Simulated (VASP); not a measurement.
# LiF (Cmc2_1) in VASP: notebook, part 2 of 2

VASP 6.6.1. The steps go on from the part before.

## 3. Relaxation of the atoms, LDA (strain xx of +0.005)

INCAR reads:

```
PREC = Accurate
ENCUT = 520
EDIFF = 1E-6
ISMEAR = 0
SIGMA = 0.01
LREAL = F
LASPH = T
NELM = 100
ALGO = Normal
ISIF = 2
LWAVE = F
LCHARG = F
IBRION = 2
NSW = 50
EDIFFG = -0.002
```

KPOINTS reads:

```
regular mesh
0
Gamma
  6 6 4
```

POSCAR reads:

```
LiF
1.0
    3.0440712724     -0.0000000003      0.0000000000
   -1.5220356360      2.6231274159      0.0000000000
    0.0000000000      0.0000000000      4.6489564860
Li F
2 2
Direct
    0.3333333333      0.6666666667      0.3842228580
    0.6666666667      0.3333333333      0.8842228580
    0.3333333333      0.6666666667      0.9907751420
    0.6666666667      0.3333333333      0.4907751420
```

Potentials or basis: VASP PAW LDA potentials, release 64 (Li_sv, F).

Started as:

```sh
$ cat potpaw_LDA.64/Li_sv/POTCAR potpaw_LDA.64/F/POTCAR > POTCAR
$ mpirun -np 1 vasp_std > vasp.out
```

OUTCAR:

```text
PREC = Accurate
   ENCUT = 520
   EDIFF = 1E-6
   ISMEAR = 0
   LREAL = F
   LASPH = T
   NELM = 100
   ISIF = 2
   IBRION = 2
   NSW = 50
   EDIFFG = -0.002

 ion  position               nearest neighbor table
   1  0.333  0.667  0.384-   4 1.82   4 1.82   4 1.82   3 1.83
   2  0.667  0.333  0.884-   3 1.82   3 1.82   3 1.82   4 1.83
   3  0.333  0.667  0.991-   2 1.82   2 1.82   2 1.82   1 1.83
   4  0.667  0.333  0.491-   1 1.82   1 1.82   1 1.82   2 1.83

  Warning from LATTYP: Monoclinic adjustment (A1->A3, A2->A1, A3->A2)!
  LATTYP: Found a base centered orthorhombic cell.
 ALAT       =     3.0440712724
 B/A-ratio  =     1.7234336394
 C/A-ratio  =     1.5272167009

  Lattice vectors:

 A1 = (   1.5220356360,  -2.6231274159,   0.0000000000)
 A2 = (   1.5220356364,   2.6231274156,   0.0000000000)
 A3 = (   0.0000000000,   0.0000000000,   4.6489564860)

Analysis of symmetry for initial positions (statically):
=====================================================================
 Subroutine PRICEL returns:
 Original cell was already a primitive cell.

 Routine SETGRP: Setting up the symmetry group for a
 base centered orthorhombic supercell.

 Subroutine GETGRP returns: Found  4 space group operations
 (whereof  2 operations were pure point group operations)
 out of a pool of  8 trial point group operations.

The static configuration has the point symmetry C_1h.
 The point group associated with its full space group is C_2v.

Analysis of symmetry for dynamics (positions and initial velocities):
=====================================================================
 Subroutine PRICEL returns:
 Original cell was already a primitive cell.

 Routine SETGRP: Setting up the symmetry group for a
 base centered orthorhombic supercell.

 Subroutine GETGRP returns: Found  4 space group operations
 (whereof  2 operations were pure point group operations)
 out of a pool of  8 trial point group operations.

[... 146 lines left out ...]

 number of electron      19.9999997 magnetization

 Free energy of the ion-electron system (eV)
  ---------------------------------------------------
  ext. energy  EPLUGINS =         0.00000000
  ---------------------------------------------------
  free energy    TOTEN  =       -20.80991649 eV

  energy without entropy =      -20.80991649  energy(sigma->0) =      -20.80991649

------------------------ aborting loop because EDIFF is reached ----------------------------------------

  FORCE on cell =-STRESS in cart. coord.  units (eV):
  Direction    XX          YY          ZZ          XY          YZ          ZX
  --------------------------------------------------------------------------------------
  -------------------------------------------------------------------------------------
  Total       -0.1558559     -0.0521841     -0.0402322      0.0000000      0.0000000      0.0000000
  in kB       -6.7267337     -2.2522651     -1.7364214      0.0000000      0.0000000      0.0000000
  external PRESSURE =      -3.5718067 kB  Pullay stress =       0.0000000 kB
[... 177 lines left out ...]
--------------------------------------- Ionic step        6  -------------------------------------------

 number of electron      19.9999999 magnetization

 Free energy of the ion-electron system (eV)
  ---------------------------------------------------
  ext. energy  EPLUGINS =         0.00000000
  ---------------------------------------------------
  free energy    TOTEN  =       -20.81004008 eV

  energy without entropy =      -20.81004008  energy(sigma->0) =      -20.81004008

 E-fermi :  -2.2225     XC(G=0):  -9.8593

 val. band max:       -2.3752717075   @ k =   0.0000   0.0000   0.0000
 cond. band min:       5.4203282816   @ k =   0.0000   0.0000   0.0000
 fundamental gap:      7.7955999891
 Fermi energy:        -2.2225476112

 k-point     1 :       0.0000    0.0000    0.0000
  band No.  band energies     occupation
      1     -41.5890      2.00000
      2     -41.5207      2.00000
      3     -21.5712      2.00000
      4     -21.2604      2.00000
      5      -4.9200      2.00000
      6      -3.0342      2.00000
      7      -3.0123      2.00000
      8      -2.6344      2.00000
      9      -2.6201      2.00000
     10      -2.3753      2.00000
     11       5.4203      0.00000
     12       9.8539      0.00000
     13      13.3031      0.00000
     14      15.9183      0.00000
[... 377 lines left out ...]
      1     -41.5287      2.00000
      2     -41.5129      2.00000
      3     -21.3736      2.00000
      4     -21.3048      2.00000
      5      -4.5524      2.00000
      6      -4.0811      2.00000
      7      -3.6959      2.00000
      8      -3.3358      2.00000
      9      -3.1204      2.00000
     10      -2.8143      2.00000
     11       8.6894      0.00000
     12       9.7518      0.00000
     13      12.1819      0.00000
     14      12.8761      0.00000

 [... further k-points ...]

------------------------ aborting loop because EDIFF is reached ----------------------------------------

  FORCE on cell =-STRESS in cart. coord.  units (eV):
  Direction    XX          YY          ZZ          XY          YZ          ZX
  --------------------------------------------------------------------------------------
  -------------------------------------------------------------------------------------
  Total       -0.1106184     -0.0698521     -0.0726935      0.0000000     -0.0000000      0.0000000
  in kB       -4.7742848     -3.0148146     -3.1374493      0.0000000     -0.0000000      0.0000000
  external PRESSURE =      -3.6421829 kB  Pullay stress =       0.0000000 kB
[... 19 lines left out ...]
  FREE ENERGIE OF THE ION-ELECTRON SYSTEM (eV)
  ---------------------------------------------------
  free  energy   TOTEN  =       -20.8100400771 eV

  energy  without entropy=      -20.8100400771  energy(sigma->0) =      -20.81004008

 reached required accuracy - stopping structural energy minimisation
```

OSZICAR:

```text
N       E                     dE             d eps       ncg     rms          rms(c)
DAV:   1     0.127919438683E+03    0.12792E+03   -0.11502E+04  1092   0.155E+03
DAV:   2    -0.118006913908E+02   -0.13972E+03   -0.13740E+03  1266   0.355E+02
DAV:   3    -0.220832167582E+02   -0.10283E+02   -0.10259E+02  2078   0.775E+01
[... 29 lines left out ...]
DAV:   2    -0.208100384871E+02   -0.74738E-07   -0.80336E-07   972   0.101E-02
   5 F= -.20810038E+02 E0= -.20810038E+02  d E =-.121999E-03
       N       E                     dE             d eps       ncg     rms          rms(c)
DAV:   1    -0.208100391195E+02   -0.70707E-06   -0.73040E-04  1092   0.290E-01    0.222E-03
DAV:   2    -0.208100400967E+02   -0.97727E-06   -0.10317E-05  1392   0.349E-02    0.123E-03
DAV:   3    -0.208100400771E+02    0.19652E-07   -0.12234E-07   678   0.405E-03
   6 F= -.20810040E+02 E0= -.20810040E+02  d E =-.158995E-05
```

Run time: 25 s. Hardware: 1 thread of AMD EPYC 7R13 (Zen 3), shared host; peak memory 0.11 GiB.

What came out:

```
Free energy               : -20.8100 eV
Energy gained by relaxing : 0.0 meV/atom
Ionic steps               : 6
Band gap on the k mesh    : 7.80 eV, direct
```

Step by step:
```csv
step,energy change (eV),largest force (eV/Å),pressure (GPa)
1,0.0000,0.0235,-0.36
2,-0.0001,0.0148,-0.36
3,-0.0001,0.0037,-0.37
4,-0.0001,0.0030,-0.36
5,-0.0001,0.0030,-0.36
6,-0.0001,0.0018,-0.36
```

Final structure:
```
Li F
1.0
     3.04407    0.00000    0.00000
    -1.52204    2.62313    0.00000
     0.00000    0.00000    4.64896
Li F
2 2
Direct
  0.33296 0.66592 0.38458
  0.66704 0.33408 0.88458
  0.33292 0.66583 0.99042
  0.66709 0.33417 0.49042
```

Caveat: the cell differs from its parent crystal (strain xx of +0.005); the cutoff is under 1.25 times the usual one of these potentials, so pressure, stress and relaxed cells hold a basis-set (Pulay) error.
